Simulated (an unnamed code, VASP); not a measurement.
# SnS2 (Berndtite-2T): VASP beside the unnamed code

One calculation is typed for both programs; each brings its own data sets and cutoff. How far apart do they land?

Program: the unnamed code. Level of theory: plane waves, with VASP 6.6.1 beside it; band structure at HSE06 and band structure at HSEsol. Results are calculated unless marked as measured.

The database entry behind the starting cell differs from later determinations by our own check (c about 0.5 % short), so it need not match the best structure at ambient conditions.

## Step 1: Set-up

It takes space group P-3m1 (No. 164, trigonal). Conventional cell: a = 3.639 Å, b = 3.639 Å, c = 5.868 Å, α = 90.00°, β = 90.00°, γ = 120.00°. Sn has 6 S at 2.56 Å nearest. Nearest to S lie 3 Sn at 2.56 Å. Farther neighbours and most contacts between anions are not listed.

## Step 2: unnamed code: band structure, HSE06

The unnamed code runs on its default PAW (the set named soft_2) files.

The same path points are solved in both programs, so levels can be compared one by one.

File input.yaml:

```yaml
crystal:
  lattice:
    - [3.639, 0.0, 0.0]
    - [-1.8195, 3.1514664444, 0.0]
    - [0.0, 0.0, 5.868]
  atoms:
    - { symbol: Sn, position: [0.0, 0.0, 0.0] }
    - { symbol: S, position: [0.3333333333, 0.6666666667, 0.25] }
    - { symbol: S, position: [0.6666666667, 0.3333333333, 0.75] }
hamiltonian:
  xc: { exchange: pbe, correlation: pbe, exx: { coeff: 0.25, omega: 0.2 } }
  pseudopotentials: { kind: paw }
kpoints:
  mp_grid: { grid: [4, 4, 3] }
  band_path:
    path:
      - [0.0, 0.0, 0.0]
      - [0.4, 0.0, 0.0]
      - [0.4, 0.2, 0.0]
      - [0.2, 0.2, 0.0]
      - [0.06667, 0.06667, 0.0]
      - [0.0, 0.0, 0.1]
      - [0.0, 0.0, 0.5]
      - [0.4, 0.0, 0.5]
      - [0.4, 0.2, 0.5]
      - [0.2, 0.2, 0.5]
      - [0.5, 0.0, 0.4]
      - [0.5, 0.0, 0.3]
      - [0.33333, 0.33333, 0.0]
      - [0.33333, 0.33333, 0.5]
    npoints: 1
scf:
  occupations: { method: gaussian, width: 0.02 }
  n_extra_bands: 7
output:
  forces: true
  stress: true
  eigenvalues: true
  write_density: true
  write_potential: true
  elf: true
  volumetric_format: npy
```

Launch:

```
$ dft run input.yaml --threads 4 --pin off --max-ram 9216MiB --backend cpu --events-out ev --progress --plain --runs-dir out
```

Numbers of over 12 decimals in the logs are rounded to 6 here.

Log:

```text
Warning: output.stress: scf.convergence.dr2_threshold = 1e-7 eV (the SCF's general default) is looser than the 3e-10 eV advised for a printed stress (1e-10 eV for each atom of the cell: 3). What an SCF threshold leaves in a stress goes as its square root, and in the free energy as the threshold itself, and one threshold admits the most on a small cell: [figures from the program's tests cut] Set scf.convergence.dr2_threshold to 3e-10 eV or tighter. The threshold is an SCF's pass mark: one that does not reach it within its budget of iterations ends unconverged, or closes short of it on a stop that the run arms, and scf.convergence.dr2_threshold's page says what that costs each kind of run
Warning: output.stress: scf.exx.energy_threshold = 1e-6 eV is looser than the 3e-8 eV advised for a stress under a hybrid functional (1e-8 eV for each atom of the cell: 3). Every SCF of the exchange loop can meet its threshold on dr2 while the loop round them stops early: no threshold on dr2 bounds what that leaves in the stress. Set scf.exx.energy_threshold to 3e-8 eV or tighter. The threshold is the loop's pass mark: a loop that does not reach it within its budget of cycles ends unconverged, and scf.exx.energy_threshold's page has the law
scf.n_extra_bands = 7 over 13 filled bands (N_el = 26.0): the run solves 20 bands
Engine: dft, aarch64-unknown-linux-gnu
Pseudopotentials: kind: paw
Pseudopotential: Sn, paw, valence charge 14, recommended cutoff 420 eV (normal), Sn.paw
Pseudopotential: S, paw, valence charge 6, recommended cutoff 420 eV (normal), S.paw
Functional definition: unnamed
  parameter a_1 = 0.25
  parameter omega_1 = 0.2/angstrom
  exchange = pbe_x + (-a_1)*pbe_x_sr(omega_1) + a_1*exact_x_sr(omega_1)
  correlation = pbe_c
Crystal: 3 atoms, lattice volume = 67.295 Å³
Basis set: ecut = 420 eV, 1315 PW (Γ), exchange–correlation on 50×50×80 points (8 copies of the dense FFT grid, shifted against one another)
Bands: 20, of which v1, the nominal top of the filled ones, is band 13 counted from 1 (12 counted from 0)
Symmetry: 12 space group operations
Space group: P-3m1 (ITA 164), of the structure as read, at distance tolerance 4.1e-5 Å
k-points: 9 of 48
Non-local potential: Sn, projectors of the file, l = 0: 2, l = 1: 2, l = 2: 2, l = 3: 2
Non-local potential: S, projectors of the file, l = 0: 2, l = 1: 2, l = 2: 2
PAW form: soft (Blöchl's): semilocal exchange-correlation on the pseudo side does not see the compensation charge
PAW frozen core: Sn, regenerated for the run's functional, and the local potential with it (the file was generated under x = pbe(κ = 0.804, μ = 0.219515), c = pbe(β = 0.066725))
PAW frozen core: S, regenerated for the run's functional, and the local potential with it (the file was generated under x = pbe(κ = 0.804, μ = 0.219515), c = pbe(β = 0.066725))
PAW one-centre angular grid: Sn, 590 points (default); XC on 64 Gauss nodes
PAW one-centre angular grid: S, 110 points (default); XC on 64 Gauss nodes
Initial density: superposition of atomic densities (neutral atoms: chi_scale 0, normalization atom), corrected by the library's trained network
Initial wavefunctions: pseudopotential atomic-orbital guess
Functional: x = pbe(κ = 0.804, μ = 0.219515), c = pbe(β = 0.066725), warm-up for x = pbe(κ = 0.804, μ = 0.219515) + 0.25 (exact − pbe) at short range (hse, ω = 0.2 Å⁻¹), c = pbe(β = 0.066725)
SCF iter   1: F=—  HF=-7829.319006 eV  |F-HF|=—  |Δ(HF+E_count)|=         —  Δρ=1.33e-3  dr2=1.21e-3  ethr=1.77e-3  ⟨swp⟩=13.8  Hψ=955  notcnv=0
preconditioner: auto → none  [insulator: Δε(μ)=1.424 eV  Ē_g=17.800 eV  σ=0.020 eV  W_gap=1.00  n_scr=22 (ndim 8)  ℏωp=23.1 eV  f_vac=0.022  D(μ)=0.00/eV (n_scr^D=0)]
SCF iter   2: F=—  HF=-7829.319351 eV  |F-HF|=—  |Δ(HF+E_count)|=   3.45e-4  Δρ=7.44e-4  dr2=2.96e-4  ethr=4.64e-6  ⟨swp⟩=5.1  Hψ=594  notcnv=0  defer=5
SCF iter   3: F=-7829.319469 eV  HF=-7829.319472 eV  |F-HF|=3.16e-6  |Δ(HF+E_count)|=   1.21e-4  Δρ=3.96e-4  dr2=1.12e-4  ethr=1.14e-6  ⟨swp⟩=3.3  Hψ=360  notcnv=0  defer=1
SCF 1 stopped early in 3 iterations: F = -7829.319469 eV  dr2 = 1.12e-4
  greatest PAW one-centre occupation: 0.993 electrons in one spin orbital (limit 2), on the Sn atom at site 0 (counted from 0), in its partial waves of l = 2
Initial density: handed on by an earlier stage of this run
Initial wavefunctions: those handed on with the density
Functional: x = pbe(κ = 0.804, μ = 0.219515) + 0.25 (exact − pbe) at short range (hse, ω = 0.2 Å⁻¹), c = pbe(β = 0.066725)
Exchange kernel: α = 0.2500, screened, ω = 0.2000 Å⁻¹, Wigner–Seitz truncation, v(0) = 1099.8622 eV·Å³, q-mesh 4×4×3, nearest image of the exchange supercell L = 14.56 Å, pair-density grid 15×15×25, without the augmentation charges, whose exchange is taken in its separable form by FFT convolution over the k-point mesh (sized by the pseudopotential files, 24×24×40 at the most), smooth part of the exact exchange by density-matrix convolution
Frozen-core exchange: fock
SCF iter   1: F=—  HF=-7834.584859 eV  |F-HF|=—  |Δ(HF+E_count)|=         —  Δρ=6.26e-3  dr2=1.77e-2  ethr=4.31e-6  ⟨swp⟩=7.0  Hψ=883  notcnv=0
preconditioner: auto → none  [insulator: Δε(μ)=2.314 eV  Ē_g=19.943 eV  σ=0.020 eV  W_gap=1.00  n_scr=22 (ndim 8)  ℏωp=23.1 eV  f_vac=0.023  D(μ)=0.00/eV (n_scr^D=0)]
SCF iter   2: F=—  HF=-7834.580603 eV  |F-HF|=—  |Δ(HF+E_count)|=   4.26e-3  Δρ=2.75e-3  dr2=4.80e-3  ethr=4.31e-6  ⟨swp⟩=4.0  Hψ=581  notcnv=0
SCF iter   3: F=—  HF=-7834.580073 eV  |F-HF|=—  |Δ(HF+E_count)|=   5.30e-4  Δρ=1.03e-3  dr2=2.73e-3  ethr=4.31e-6  ⟨swp⟩=4.0  Hψ=546  notcnv=0
SCF iter   4: F=—  HF=-7834.588328 eV  |F-HF|=—  |Δ(HF+E_count)|=   8.26e-3  Δρ=8.75e-4  dr2=4.49e-4  ethr=4.31e-6  ⟨swp⟩=4.0  Hψ=559  notcnv=0
iter 5 solved again at ethr=1.23e-8 eV; its pass at ethr=1.48e-6 eV (dr2=3.21e-6 eV) is discarded
SCF iter   5: F=—  HF=-7834.588221 eV  |F-HF|=—  |Δ(HF+E_count)|=   1.07e-4  Δρ=9.30e-5  dr2=2.20e-5  ethr=1.23e-8  ⟨swp⟩=4.0  Hψ=765  notcnv=0
SCF iter   6: F=—  HF=-7834.588397 eV  |F-HF|=—  |Δ(HF+E_count)|=   1.76e-4  Δρ=1.37e-4  dr2=2.17e-5  ethr=1.23e-8  ⟨swp⟩=5.0  Hψ=557  notcnv=0
SCF iter   7: F=-7834.588391 eV  HF=-7834.588390 eV  |F-HF|=4.69e-8  |Δ(HF+E_count)|=   6.16e-6  Δρ=1.78e-5  dr2=4.18e-7  ethr=1.23e-8  ⟨swp⟩=4.0  Hψ=383  notcnv=0
SCF 2 stopped early in 7 iterations: F = -7834.588391 eV  dr2 = 4.18e-7
  Residual-converged pass: ⟨swp⟩=3.9  Hψ=435  notcnv=0  max |occ|·‖R‖ = 6.2e-6 eV (tolerance 6.7e-6 eV)  dr2=4.17e-7  dr2_onsite=5.35e-9  max |Δocc| = 0.0e0
hybrid outer 1: dexx = +9.842e-3 eV, tail = 3.91e-5 eV
Exchange kernel: α = 0.2500, screened, ω = 0.2000 Å⁻¹, Wigner–Seitz truncation, v(0) = 1099.8622 eV·Å³, q-mesh 4×4×3, nearest image of the exchange supercell L = 14.56 Å, pair-density grid 15×15×25, without the augmentation charges, whose exchange is taken in its separable form by FFT convolution over the k-point mesh (sized by the pseudopotential files, 24×24×40 at the most), smooth part of the exact exchange by density-matrix convolution
Frozen-core exchange: fock
SCF iter   1: F=—  HF=-7834.588222 eV  |F-HF|=—  |Δ(HF+E_count)|=         —  Δρ=1.82e-5  dr2=1.71e-7  ethr=7.52e-7  ⟨swp⟩=4.1  Hψ=413  notcnv=0
preconditioner: auto → none  [insulator: Δε(μ)=2.341 eV  Ē_g=19.986 eV  σ=0.020 eV  W_gap=1.00  n_scr=22 (ndim 8)  ℏωp=23.1 eV  f_vac=0.024  D(μ)=0.00/eV (n_scr^D=0)]
SCF iter   2: F=—  HF=-7834.588223 eV  |F-HF|=—  |Δ(HF+E_count)|=   5.13e-7  Δρ=1.32e-5  dr2=7.83e-8  ethr=5.62e-10  ⟨swp⟩=4.4  Hψ=551  notcnv=0
SCF iter   3: F=—  HF=-7834.588223 eV  |F-HF|=—  |Δ(HF+E_count)|=   1.35e-8  Δρ=5.89e-6  dr2=7.95e-9  ethr=2.86e-10  ⟨swp⟩=2.6  Hψ=312  notcnv=0
SCF iter   4: F=-7834.588223 eV  HF=-7834.588223 eV  |F-HF|=9.80e-10  |Δ(HF+E_count)|=   1.68e-8  Δρ=1.33e-6  dr2=1.17e-9  ethr=2.60e-11  ⟨swp⟩=4.4  Hψ=504  notcnv=0  defer=2
SCF 3 converged in 4 iterations: F = -7834.588223 eV  dr2 = 1.17e-9
  Residual-converged pass: ⟨swp⟩=3.3  Hψ=386  notcnv=0  max |occ|·‖R‖ = 5.1e-7 eV (tolerance 5.4e-7 eV)  dr2=1.18e-9  dr2_onsite=1.70e-10  max |Δocc| = 0.0e0
hybrid outer 2: dexx = +2.221e-7 eV, tail = 6.89e-9 eV, Δε = 3.85e-3 eV (about 1.02e-4 eV left of the loop's levels), ΔF = 2.81e-3 eV/Å (tail 4.06e-4)
NSCF: frozen V_eff on 14 k-points
hybrid SCF converged: 2 outer / 11 inner (+3 warm-up), last move |dexx| = 2.22e-7 eV, tail = 6.89e-9 eV
Stability not checked: this state was not tested for a lower state beside it, because the functional holds exact exchange (a hybrid, or Hartree-Fock), whose exchange loop this test does not read (fock_operator; see scf.lower_state_search)
Free energy (F): -7834.588222 eV
Frozen-core exchange: fock
Harris-Foulkes:  -7834.588222 eV  (|F-HF|=9.80e-10)
Internal energy: -7834.588222 eV  (E = F + TS)
E sigma→0 (E₀):  -7834.588222 eV
Fermi energy:    7.183098 eV
--- Per-component energies (eV) ---
  E_band       = -159.220682
  E_kinetic    = 400.497235
  E_local      = -1576.209759  (includes V_loc(G=0)·N_el)
  E_nonlocal   = 26.082852
  E_hartree    = 839.527063
  E_xc         = -454.306568
  E_vxc        = -215.515256  (∫ρ·V_xc dr)
  E_exx        = -59.619518  (= α·E_x^exact, valence–valence)
  E_paw        = -5410.974759  (= ΣΔE_a)
  E_vpaw       = -353.892078  (= ΣTr[D̂ρ^β])
  E_aug_tail   = 0.000002  (compensation charges beyond the density's cutoff)
  E_ewald      = -1599.657904
  E_core_change = 0.073133  (= ΣΔE_core)
  E_smearing   = -0.000000  (= −TS)
  E_closure    = -0.000000  (closes the sum)
  Σ components = -7834.588222   (vs F -7834.588222, Δ=-9.09e-13)
--- Forces (eV/Å), atoms counted from 1 ---
  atom   1  Sn     0.00000000     0.00000000     0.00000000
  atom   2  S      0.00000000     0.00000000    -0.28164359
  atom   3  S     -0.00000000    -0.00000000     0.28164359
  max |Σ_I F_I| component: 5.55e-17 eV/Å
--- Stress (GPa, compression-positive) ---
        1.738200       0.000000       0.000000
        0.000000       1.738200      -0.000000
        0.000000      -0.000000       0.468098
  P = ⅓ Tr σ = 1.3148 GPa (13.148 kbar)
--- Band table (eV; the first three rows and the last of 9) ---
  k-point 0: bands = [... 9 lower, 5.3347, 5.6645, 5.6645, 6.0128, 8.9952, 10.6622, 12.6035, 12.6035, ... 3 higher]
  k-point 1: bands = [... 9 lower, 5.2575, 5.2575, 5.7803, 5.7803, 9.9578, 10.7365, 12.3818, 12.3818, ... 3 higher]
  k-point 2: bands = [... 9 lower, 3.6905, 3.9961, 5.8127, 5.9044, 9.6360, 11.8123, 13.4146, 13.5001, ... 3 higher]
  k-point 8: bands = [... 9 lower, 2.2327, 3.1174, 4.8561, 5.6943, 9.7815, 12.4185, 13.4601, 14.3080, ... 3 higher]
```

Wall time 28 s (4 threads of Arm Neoverse V1, shared host); peak memory 0.76 GiB; 1.7 min of CPU time.

## Step 3: VASP: band structure, HSE06

The same cell, functional, mesh and smearing now go to VASP, with its own data sets and cutoff.

Lines of VASP's logs that name or quote its potential files are left out.

File INCAR:

```
SYSTEM = SnS2
PREC = Accurate
ENCUT = 400
EDIFF = 1E-06
NELM = 100
ISMEAR = 0
SIGMA = 0.02
LREAL = .FALSE.
ALGO = Normal
LHFCALC = .TRUE.
AEXX = 0.25
GGA = PE
HFSCREEN = 0.2
LASPH = .TRUE.
NBANDS = 19
PRECFOCK = Fast
LORBIT = 11
LWAVE = .FALSE.
LCHARG = .FALSE.
KPAR = 4
```

File POSCAR:

```
SnS2
1.0
    3.6390000000      0.0000000000      0.0000000000
   -1.8195000000      3.1514664444      0.0000000000
    0.0000000000      0.0000000000      5.8680000000
Sn S
1 2
Direct
    0.0000000000      0.0000000000      0.0000000000
    0.3333333333      0.6666666667      0.2500000000
    0.6666666667      0.3333333333      0.7500000000
```

File KPOINTS:

```
Automatic mesh
0
Gamma
4 4 3
0 0 0
```

File KPOINTS_OPT:

```
Line mode
6
Line-mode
Reciprocal
  0.00000000   0.00000000   0.00000000 GAMMA
  0.50000000   0.00000000   0.00000000 M

  0.50000000   0.00000000   0.00000000 M
  0.33333333   0.33333333   0.00000000 K

  0.33333333   0.33333333   0.00000000 K
  0.00000000   0.00000000   0.00000000 GAMMA

  0.00000000   0.00000000   0.00000000 GAMMA
  0.00000000   0.00000000   0.50000000 A

  0.00000000   0.00000000   0.50000000 A
  0.50000000   0.00000000   0.50000000 L

  0.50000000   0.00000000   0.50000000 L
  0.33333333   0.33333333   0.50000000 H

  0.33333333   0.33333333   0.50000000 H
  0.00000000   0.00000000   0.50000000 A

  0.50000000   0.00000000   0.50000000 L
  0.50000000   0.00000000   0.00000000 M

  0.33333333   0.33333333   0.00000000 K
  0.33333333   0.33333333   0.50000000 H
```

The projector-augmented-wave data sets are Sn_d and S (PBE family, release 64).

Launch:

```
$ mpirun -np 4 vasp_std
```

Log:

```text
[banner, memory and clock lines left out]
running    4 mpi-ranks, on    1 nodes
 distrk:  each k-point on    1 cores,    4 groups
 distr:  one band on    1 cores,    1 groups

 POSCAR found type information on POSCAR SnS
 POSCAR found :  2 types and       3 ions
 LDA part: xc-table for (Slater+PW92), standard interpolation
 found WAVECAR, reading the header
 POSCAR, INCAR and KPOINTS ok, starting setup
 FFT: planning ... GRIDC
 FFT: planning ... GRID_SOFT
 FFT: planning ... GRID
 reading WAVECAR
 the WAVECAR file was read successfully
 initial charge from wavefunction
 entering main loop
       N       E                     dE             d eps       ncg     rms          rms(c)
DAV:   1    -0.161537380295E+02   -0.16154E+02   -0.50215E-01   379   0.605E+00    0.158E+00
DAV:   2    -0.161627481669E+02   -0.90101E-02   -0.41147E-02   371   0.123E+00    0.103E+00
DAV:   3    -0.161620120149E+02    0.73615E-03   -0.28969E-03   528   0.385E-01    0.656E-01
DAV:   4    -0.161617767627E+02    0.23525E-03   -0.36950E-04   422   0.145E-01    0.376E-01
DAV:   5    -0.161616919260E+02    0.84837E-04   -0.64492E-05   396   0.727E-02    0.213E-01
DAV:   6    -0.161616633570E+02    0.28569E-04   -0.26960E-05   384   0.430E-02    0.118E-01
DAV:   7    -0.161616553937E+02    0.79633E-05   -0.78078E-06   413   0.219E-02    0.687E-02
DAV:   8    -0.161616528794E+02    0.25144E-05   -0.15115E-06   282   0.109E-02    0.411E-02
DAV:   9    -0.161616522847E+02    0.59467E-06   -0.67397E-07   201   0.784E-03
   1 F= -.16161652E+02 E0= -.16161652E+02  d E =-.850929E-33
 Start KPOINTS_OPT (optional k-point list driver)
k-point batch [1-9\54]
       N       E                     dE             ncg
DAV:   1     0.373046604255E+03   -0.42116E+04      351
DAV:   2    -0.156985262748E+04   -0.19429E+04      369
DAV:   3    -0.182749040170E+04   -0.25764E+03      399
DAV:   4    -0.184572277380E+04   -0.18232E+02      405
DAV:   5    -0.184616034141E+04   -0.43757E+00      499
DAV:   6    -0.184616650896E+04   -0.61675E-02      460
DAV:   7    -0.184616660040E+04   -0.91448E-04      521
DAV:   8    -0.184616660122E+04   -0.82086E-06      382
[...]
k-point batch [46-54\54]
       N       E                     dE             ncg
DAV:   1     0.139111194149E+03   -0.72610E+04      356
DAV:   2    -0.169234957163E+04   -0.18315E+04      375
DAV:   3    -0.190090044016E+04   -0.20855E+03      391
DAV:   4    -0.190990878944E+04   -0.90083E+01      443
DAV:   5    -0.191015444801E+04   -0.24566E+00      529
DAV:   6    -0.191015776887E+04   -0.33209E-02      484
DAV:   7    -0.191015781066E+04   -0.41789E-04      540
DAV:   8    -0.191015781104E+04   -0.38295E-06      369
```

Parts of OUTCAR (step 3):

```text
ion  position               nearest neighbor table
   1  0.000  0.000  0.000-   2 2.56   3 2.56   3 2.56   2 2.56   3 2.56   2 2.56
   2  0.333  0.667  0.250-   1 2.56   1 2.56   1 2.56
   3  0.667  0.333  0.750-   1 2.56   1 2.56   1 2.56

  LATTYP: Found a hexagonal cell.
 ALAT       =     3.6390000000
 C/A-ratio  =     1.6125309151

 Subroutine GETGRP returns: Found 12 space group operations
 (whereof 12 operations were pure point group operations)

The static configuration has the point symmetry D_3d.

 Found      9 irreducible k-points:

   k-points           NKPTS =      9   k-points in BZ     NKDIM =     48   number of bands    NBANDS=     19

   dimension x,y,z NGX =    24 NGY =   24 NGZ =   40
   dimension x,y,z NGXF=    48 NGYF=   48 NGZF=   80

   ENCUT  =  400.0 eV  29.40 Ry    5.42 a.u.   5.93  5.93  9.57*2*pi/ulx,y,z

   NELECT =      26.0000    total number of electrons

 k-points in reciprocal lattice and weights: Automatic mesh
   0.00000000  0.00000000  0.00000000       0.021
   0.25000000  0.00000000  0.00000000       0.125
   0.50000000  0.00000000  0.00000000       0.062
   0.25000000  0.25000000  0.00000000       0.125
   0.00000000  0.00000000  0.33333333       0.042
   0.25000000  0.00000000  0.33333333       0.125
   0.00000000  0.25000000  0.33333333       0.125
   0.50000000  0.00000000  0.33333333       0.125
   0.25000000  0.25000000  0.33333333       0.250

  exchange ACFDT corr.  =         0.00000000  see jH, gK, PRB 81, 115126

 average (electrostatic) potential at core
       1 -95.7926       2 -82.0806       3 -82.0806

 E-fermi :   4.3159

 k-point     1 :       0.0000    0.0000    0.0000
  band No.  band energies     occupation
    ...
      9       3.4897      2.00000
     10       3.4897      2.00000
     11       3.8162      2.00000
     12       3.8162      2.00000
     13       4.1512      2.00000
     14       7.1687      0.00000
     15       8.8270      0.00000
     16      10.7637      0.00000
     17      10.7638      0.00000
     18      14.2862      0.00000
    ...

 k-point     2 :       0.2500    0.0000    0.0000
  band No.  band energies     occupation
    ...
      9       0.3912      2.00000
     10       1.8445      2.00000
     11       2.1513      2.00000
     12       3.9532      2.00000
     13       4.0563      2.00000
     14       7.7881      0.00000
     15       9.9810      0.00000
     16      11.5716      0.00000
     17      11.6570      0.00000
     18      12.5311      0.00000
    ...

 k-point     3 :       0.5000    0.0000    0.0000
  band No.  band energies     occupation
    ...
      9      -0.6128      2.00000
     10       1.1416      2.00000
     11       1.3895      2.00000
     12       3.0780      2.00000
     13       3.8919      2.00000
     14       6.7653      0.00000
     15       9.7051      0.00000
     16      11.1113      0.00000
     17      11.4944      0.00000
     18      13.1422      0.00000
    ...

  energy-cutoff  :      400.00
  volume of cell :       67.30
      direct lattice vectors                 reciprocal lattice vectors
     3.639000000  0.000000000  0.000000000     0.274800769  0.158656298  0.000000000
    -1.819500000  3.151466444  0.000000000     0.000000000  0.317312596  0.000000000
     0.000000000  0.000000000  5.868000000     0.000000000  0.000000000  0.170415815

 POSITION                                       TOTAL-FORCE (eV/Angst)
 -----------------------------------------------------------------------------------
      0.00000      0.00000      0.00000         0.000000     -0.000000      0.000000
     -0.00000      2.10098      1.46700         0.000000     -0.000000     -0.292877
      1.81950      1.05049      4.40100        -0.000000      0.000000      0.292877
 -----------------------------------------------------------------------------------
    total drift:                                0.000000      0.000001      0.000002

  FREE ENERGIE OF THE ION-ELECTRON SYSTEM (eV)
  ---------------------------------------------------
  free  energy   TOTEN  =       -16.1616522847 eV

  energy  without entropy=      -16.1616522847  energy(sigma->0) =      -16.16165228

 total charge
# of ion       s       p       d       tot
------------------------------------------
    1        0.994   1.067  10.167  12.229
    2        1.356   2.366   0.000   3.723
    3        1.356   2.366   0.000   3.723
--------------------------------------------------
tot          3.707   5.800  10.167  19.674

[... 3 further parts left out ...]
```

Spin-orbit coupling is off here; with elements this heavy it splits and shifts levels by tenths of an eV or more.

(Continued in part 2 of 2.)

[Lines on the potential files, build, host, timing and source positions are cut from VASP's logs without a mark.]

[Logs are printed without paths, hosts, clocks, repeated set-up lines and the standing remarks that a program may print on its own settings, such as how far it seeks lower states.]

[Hosts, paths, dates, database ids (printed as entryN), source tags and the programs' standing remarks are cut or masked in the printed files.]
